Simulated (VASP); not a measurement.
# LaMg (Pm-3m) in VASP: a series of runs

Runs on LaMg. Level: r2SCAN. Tasks: relaxation of cell and atoms.

All numbers are computed with VASP 6.6.1; they aren't measurements. Logs are shortened: lines on timing, memory, paths and dates and some standing lists are left out, and cuts for length are marked.

## 1. The cell of the first run

Symmetry: Pm-3m, No. 221, cubic system. Conventional cell: a = 3.965 Å, b = 3.965 Å, c = 3.965 Å, α = 90.00°, β = 90.00°, γ = 90.00°. La (site symmetry m-3m) has 8 Mg at 3.43 Å and 6 La at 3.96 Å within 4.5 Å. Within 4.5 Å of Mg (site symmetry m-3m) lie 8 La at 3.43 Å and 6 Mg at 3.96 Å.

## 2. Relaxation of cell and atoms, r2SCAN, target pressure -2 GPa, at which the enthalpy is minimised

POSCAR reads:

```
LaMg
1.0
    3.9650000000      0.0000000000      0.0000000000
    0.0000000000      3.9650000000      0.0000000000
    0.0000000000      0.0000000000      3.9650000000
La Mg
1 1
Direct
    0.5000000000      0.5000000000      0.5000000000
    0.0000000000      0.0000000000      0.0000000000
```

INCAR.step1 reads:

```
SYSTEM = LaMg
  PREC = Accurate
  ENCUT = 600
  ISMEAR = 1
  SIGMA = 0.1
  LREAL = .FALSE.
  LASPH = .TRUE.
  NELM = 100
  GGA = PE
  ALGO = Normal
  EDIFF = 1E-4
  LWAVE = .TRUE.
  LCHARG = .FALSE.
```

INCAR.step2 reads:

```
SYSTEM = LaMg
  PREC = Accurate
  ENCUT = 600
  EDIFF = 1E-7
  ISMEAR = 1
  SIGMA = 0.1
  LREAL = .FALSE.
  LASPH = .TRUE.
  NELM = 100
  ALGO = Normal
  ISIF = 3
  LWAVE = .FALSE.
  LCHARG = .FALSE.
  METAGGA = R2SCAN
  LMIXTAU = .TRUE.
  IBRION = 2
  NSW = 80
  EDIFFG = -0.05
  PSTRESS = -20.0
  ISTART = 1
```

KPOINTS reads:

```
Automatic mesh
0
G
  6 6 6
  0 0 0
```

Potentials or basis: VASP PAW PBE potentials, release 64 (La, Mg).

Started as:

```sh
$ cat potpaw_PBE.64/La/POTCAR potpaw_PBE.64/Mg/POTCAR > POTCAR
$ cp INCAR.step1 INCAR
$ mpirun -np 1 vasp_std > vasp.out
$ cp INCAR.step2 INCAR
$ mpirun -np 1 vasp_std > vasp.out
```

OUTCAR:

```text
SYSTEM = LaMg
   PREC = Accurate
   ENCUT = 600
   EDIFF = 1E-7
   ISMEAR = 1
   LREAL = .FALSE.
   LASPH = .TRUE.
   NELM = 100
   ISIF = 3
   METAGGA = R2SCAN
   IBRION = 2
   NSW = 80
   EDIFFG = -0.05
   PSTRESS = -20.0
   ISTART = 1

 ion  position               nearest neighbor table
   1  0.500  0.500  0.500-   2 3.43   2 3.43   2 3.43   2 3.43   2 3.43   2 3.43   2 3.43   2 3.43

   2  0.000  0.000  0.000-   1 3.43   1 3.43   1 3.43   1 3.43   1 3.43   1 3.43   1 3.43   1 3.43

  LATTYP: Found a simple cubic cell.
 ALAT       =     3.9650000000

  Lattice vectors:

 A1 = (   3.9650000000,   0.0000000000,   0.0000000000)
 A2 = (   0.0000000000,   3.9650000000,   0.0000000000)
 A3 = (   0.0000000000,   0.0000000000,   3.9650000000)

Analysis of symmetry for initial positions (statically):
=====================================================================
 Subroutine PRICEL returns:
 Original cell was already a primitive cell.

 Routine SETGRP: Setting up the symmetry group for a
 simple cubic supercell.

 Subroutine GETGRP returns: Found 48 space group operations
 (whereof 48 operations were pure point group operations)
 out of a pool of 48 trial point group operations.

The static configuration has the point symmetry O_h .

Analysis of symmetry for dynamics (positions and initial velocities):
=====================================================================
 Subroutine PRICEL returns:
 Original cell was already a primitive cell.

 Routine SETGRP: Setting up the symmetry group for a
 simple cubic supercell.

 Subroutine GETGRP returns: Found 48 space group operations
 (whereof 48 operations were pure point group operations)
 out of a pool of 48 trial point group operations.

The dynamic configuration has the point symmetry O_h .

 Subroutine INISYM returns: Found 48 space group operations
 (whereof 48 operations are pure point group operations),
 and found     1 'primitive' translations

----------------------------------------------------------------------------------------

                                     Primitive cell

  volume of cell :      62.3347

  direct lattice vectors                    reciprocal lattice vectors
     3.965000000  0.000000000  0.000000000     0.252206810  0.000000000  0.000000000
     0.000000000  3.965000000  0.000000000     0.000000000  0.252206810  0.000000000
     0.000000000  0.000000000  3.965000000     0.000000000  0.000000000  0.252206810

  length of vectors
     3.965000000  3.965000000  3.965000000     0.252206810  0.252206810  0.252206810

  position of ions in fractional coordinates (direct lattice)
     0.500000000  0.500000000  0.500000000
     0.000000000  0.000000000  0.000000000

  ion indices of the primitive-cell ions
   primitive index   ion index
                 1           1
                 2           2

----------------------------------------------------------------------------------------

 KPOINTS: Automatic mesh

Automatic generation of k-mesh.
 Grid dimensions read from file:
 generate k-points for:    6    6    6

 Generating k-lattice:

  Cartesian coordinates                     Fractional coordinates (reciprocal lattice)
     0.042034468  0.000000000  0.000000000     0.166666667  0.000000000  0.000000000
     0.000000000  0.042034468  0.000000000     0.000000000  0.166666667  0.000000000
     0.000000000  0.000000000  0.042034468     0.000000000  0.000000000  0.166666667

  Length of vectors
     0.042034468  0.042034468  0.042034468

  Shift w.r.t. Gamma in fractional coordinates (k-lattice)
     0.000000000  0.000000000  0.000000000

 Subroutine IBZKPT returns following result:
[... 57 lines left out ...]
   EMIN   =  10.00;   EMAX   =-10.00  energy-range for DOS
   EFERMI =   0.00;   METHOD = LEGACY
   ISMEAR =     1;   SIGMA  =   0.10  broadening in eV -4-tet -1-fermi 0-gaus
   EFERMI_NEDOS =   21; number of points for ismear=-14 and -15
   IALGO  =     38    algorithm
   IMIX   =      4    mixing-type and parameters
     AMIX     =   0.40;   BMIX     =  1.00
     AMIX_MAG =   1.60;   BMIX_MAG =  1.00
  volume/ion in A,a.u.               =      31.17       210.33
  Fermi-wavevector in a.u.,A,eV,Ry     =   0.970836  1.834615 12.823811  0.942523
  Thomas-Fermi vector in A             =   2.101004
   LORBIT       =      0    0 simple, 1 ext, 2 COOP (PROOUT), +10 PAW based schemes
   METAGGA = R2SCAN    functional components
   LHFCALC =     F    Hartree Fock is set to
   AEXX    =    0.0000 exact exchange contribution
   IVDW    =     0    specifies the selected vdW correction
   LEPSILON=     F    determine dielectric tensor
   LRPA    =     F    only Hartree local field effects (RPA)
 conjugate gradient relaxation of ions
 non-spin polarized calculation
 Methfessel and Paxton  Order N= 1 SIGMA  =   0.10
  energy-cutoff  :      600.00
  volume of cell :       62.33
 maximum number of plane-waves:      2103
 NGX is ok and might be reduce to    32
   NGX = 15   NGY = 15   NGZ = 15

--------------------------------------- Ionic step        1  -------------------------------------------

 number of electron      12.9999999 magnetization

 Free energy of the ion-electron system (eV)
  ---------------------------------------------------
  ext. energy  EPLUGINS =         0.00000000
  ---------------------------------------------------
  free energy    TOTEN  =       -34.14076406 eV

  energy without entropy =      -34.14147241  energy(sigma->0) =      -34.14100018

------------------------ aborting loop because EDIFF is reached ----------------------------------------

  FORCE on cell =-STRESS in cart. coord.  units (eV):
  Direction    XX          YY          ZZ          XY          YZ          ZX
  --------------------------------------------------------------------------------------
  -------------------------------------------------------------------------------------
  Total        0.2502519      0.2502519      0.2502519      0.0000000     -0.0000000     -0.0000000
  in kB        6.4321826      6.4321826      6.4321826      0.0000000     -0.0000000     -0.0000000
  external PRESSURE =      26.4321826 kB  Pullay stress =     -20.0000000 kB

 VOLUME and BASIS-vectors are now :
 -----------------------------------------------------------------------------
  energy-cutoff  :      600.00
  volume of cell :       62.33
      direct lattice vectors                 reciprocal lattice vectors
     3.965000000  0.000000000  0.000000000     0.252206810  0.000000000  0.000000000
     0.000000000  3.965000000  0.000000000     0.000000000  0.252206810  0.000000000
     0.000000000  0.000000000  3.965000000     0.000000000  0.000000000  0.252206810

 POSITION                                       TOTAL-FORCE (eV/Angst)
 -----------------------------------------------------------------------------------
      1.98250      1.98250      1.98250         0.000000      0.000000      0.000000
      0.00000      0.00000      0.00000         0.000000      0.000000      0.000000
 -----------------------------------------------------------------------------------
    total drift:                               -0.000000     -0.000000      0.000000

  FREE ENERGIE OF THE ION-ELECTRON SYSTEM (eV)
  ---------------------------------------------------
  free  energy   TOTEN  =       -34.1407640582 eV

  energy  without entropy=      -34.1414724144  energy(sigma->0) =      -34.14100018

  enthalpy is  TOTEN    =       -34.9188883764 eV   P V=       -0.7781243182

--------------------------------------- Ionic step        2  -------------------------------------------

 number of electron      12.9999999 magnetization

 Free energy of the ion-electron system (eV)
  ---------------------------------------------------
  ext. energy  EPLUGINS =         0.00000000
  ---------------------------------------------------
  free energy    TOTEN  =       -34.12170836 eV

  energy without entropy =      -34.12399025  energy(sigma->0) =      -34.12246899

 E-fermi :   4.9703     XC(G=0):  -9.3272

 val. band max:        4.9369253564   @ k =   0.5000   0.5000   0.0000
 cond. band min:       5.0384855102   @ k =   0.3333   0.1667   0.1667
 fundamental gap:      0.1015601537
 Fermi energy:         4.9702881983

 k-point     1 :       0.0000    0.0000    0.0000
  band No.  band energies     occupation
      1     -29.3480      2.00000
      2     -12.4095      2.00000
      3     -12.4095      2.00000
      4     -12.4095      2.00000
      5       0.0492      2.00000
      6       4.5599      2.00000
      7       4.5599      2.00000
      8       6.7470     -0.00000
      9       6.7470     -0.00000
     10       6.7470     -0.00000
[... 235 lines left out ...]
 k-point    20 :       0.5000    0.5000    0.5000
  band No.  band energies     occupation
      1     -29.2699      2.00000
      2     -12.6893      2.00000
      3     -12.6893      2.00000
      4     -12.6893      2.00000
      5       3.4648      2.00000
      6       3.4648      2.00000
      7       3.4648      2.00000
      8       5.3789     -0.00000
      9       6.8495     -0.00000
     10       6.8495     -0.00000

------------------------ aborting loop because EDIFF is reached ----------------------------------------

  FORCE on cell =-STRESS in cart. coord.  units (eV):
  Direction    XX          YY          ZZ          XY          YZ          ZX
  --------------------------------------------------------------------------------------
  -------------------------------------------------------------------------------------
  Total       -0.7598891     -0.7598891     -0.7598891     -0.0000000     -0.0000000     -0.0000000
  in kB      -18.1470689    -18.1470689    -18.1470689     -0.0000000     -0.0000000     -0.0000000
  external PRESSURE =       1.8529311 kB  Pullay stress =     -20.0000000 kB

 VOLUME and BASIS-vectors are now :
 -----------------------------------------------------------------------------
  energy-cutoff  :      600.00
  volume of cell :       67.09
      direct lattice vectors                 reciprocal lattice vectors
     4.063354992 -0.000000000 -0.000000000     0.246102052 -0.000000000 -0.000000000
     0.000000000  4.063354992 -0.000000000     0.000000000  0.246102052  0.000000000
     0.000000000 -0.000000000  4.063354992     0.000000000  0.000000000  0.246102052

 POSITION                                       TOTAL-FORCE (eV/Angst)
 -----------------------------------------------------------------------------------
      2.03168      2.03168      2.03168         0.000000     -0.000000      0.000000
      0.00000      0.00000      0.00000        -0.000000      0.000000      0.000000
 -----------------------------------------------------------------------------------
    total drift:                                0.000000     -0.000000     -0.000000

  FREE ENERGIE OF THE ION-ELECTRON SYSTEM (eV)
  ---------------------------------------------------
  free  energy   TOTEN  =       -34.1217083639 eV

  energy  without entropy=      -34.1239902518  energy(sigma->0) =      -34.12246899

  enthalpy is  TOTEN    =       -34.9591869489 eV   P V=       -0.8374785850

 reached required accuracy - stopping structural energy minimisation
```

Run time: 2 min. Hardware: 1 thread of AMD EPYC 9R45 (Zen 5), shared host; peak memory 0.18 GiB.

What came out:

- Free energy: -34.1217 eV
- Relaxed volume: 33.54 Å³/atom
- Relaxed cell: a = 4.063 Å, b = 4.063 Å, c = 4.063 Å, α = 90.00°, β = 90.00°, γ = 90.00°
- Space group after relaxing (to 0.1 Å): Pm-3m (No. 221)
- Energy change on relaxing (the run minimises the enthalpy): +9.5 meV/atom
- Ionic steps: 2
- Pressure after relaxing: -1.8 GPa
- Band gap on the k mesh: zero (an odd number of electrons rules out a gap without spin polarisation)

The path:
```
step  energy change (eV)  largest force (eV/Å)  pressure (GPa)  volume (Å³)
   1              0.0000                0.0000            0.64        62.33
   2              0.0191                0.0000           -1.81        67.09
```

Final structure:
```xyz
2
Lattice="4.0634 0.0000 0.0000 0.0000 4.0634 0.0000 0.0000 0.0000 4.0634" Properties=species:S:1:pos:R:3 pbc="T T T"
La    2.0317    2.0317    2.0317
Mg    0.0000    0.0000    0.0000
```

Caveat: the cell is relaxed towards a set pressure, so the run minimises the enthalpy, not the energy; the PAW data sets were made with another functional, which shifts forces and pressure a little; spin-orbit coupling is left out, which moves the levels of the heavy elements.

## 3. Relaxation of cell and atoms, r2SCAN

POSCAR is that of step 2.

INCAR.step1 reads:

```
PREC = Accurate
ENCUT = 600
ISMEAR = 1
SIGMA = 0.1
LREAL = F
LASPH = T
NELM = 80
GGA = PE
ALGO = Normal
EDIFF = 1E-4
LWAVE = T
LCHARG = F
```

INCAR.step2 reads:

```
PREC = Accurate
ENCUT = 600
EDIFF = 1E-7
ISMEAR = 1
SIGMA = 0.1
LREAL = F
LASPH = T
NELM = 80
ALGO = Normal
ISIF = 3
LWAVE = F
LCHARG = F
METAGGA = R2SCAN
LMIXTAU = T
IBRION = 2
NSW = 80
EDIFFG = -0.05
ISTART = 1
```

KPOINTS reads:

```
regular mesh
0
Gamma
  6 6 6
```

Potentials or basis: VASP PAW PBE potentials, release 64 (La, Mg).

Started as:

```sh
$ cat potpaw_PBE.64/La/POTCAR potpaw_PBE.64/Mg/POTCAR > POTCAR
$ cp INCAR.step1 INCAR
$ mpirun -np 1 vasp_std > vasp.out
$ cp INCAR.step2 INCAR
$ mpirun -np 1 vasp_std > vasp.out
```

Run time: 2.2 min. Hardware: 1 thread of AMD EPYC 9R45 (Zen 5), shared host; peak memory 0.19 GiB.

It converged, with:

```
Free energy                           : -34.1430 eV
Relaxed volume                        : 31.74 Å³/atom
Relaxed cell                          : a = 3.989 Å, b = 3.989 Å, c = 3.989 Å, α = 90.00°, β = 90.00°, γ = 90.00°
Space group after relaxing (to 0.1 Å) : Pm-3m (No. 221)
Energy gained by relaxing             : 1.1 meV/atom
Ionic steps                           : 2
Pressure after relaxing               : 0.0 GPa
Band gap on the k mesh                : zero (an odd number of electrons rules out a gap without spin polarisation)
```

The path:
```csv
step,energy change (eV),largest force (eV/Å),pressure (GPa),volume (Å³)
1,0.0000,0.0000,0.64,62.33
2,-0.0022,0.0000,-0.01,63.47
```

Final structure:
```
CELL_PARAMETERS angstrom
3.98893 0.00000 0.00000
0.00000 3.98893 0.00000
0.00000 0.00000 3.98893
ATOMIC_POSITIONS crystal
La 0.50000 0.50000 0.50000
Mg 0.00000 0.00000 0.00000
```

Levels at points of the mesh, in eV from the Fermi level:
| k point | band 4 | band 5 | band 6 | band 7 | band 8 | band 9 | band 10 |
| --- | --- | --- | --- | --- | --- | --- | --- |
| (0.00, 0.00, 0.00) | -17.21 | -4.99 | -0.46 | -0.46 | 1.93 | 1.93 | 1.93 |
| (0.50, 0.00, 0.00) | -17.16 | -2.35 | -2.19 | 0.38 | 1.39 | 1.39 | 1.65 |
| (0.50, 0.50, 0.00) | -17.12 | -2.93 | 0.00 | 0.49 | 0.49 | 1.97 | 2.01 |
| (0.50, 0.50, 0.50) | -17.54 | -1.60 | -1.60 | -1.60 | 0.51 | 2.05 | 2.05 |

Caveat: the PAW data sets were made with another functional, which shifts forces and pressure a little; spin-orbit coupling is left out, which moves the levels of the heavy elements. Zero-point motion and thermal expansion aren't in these numbers.

[end of part 1 of 2]

The gap in the log of VASP goes by the Fermi energy; the results here count the filled bands.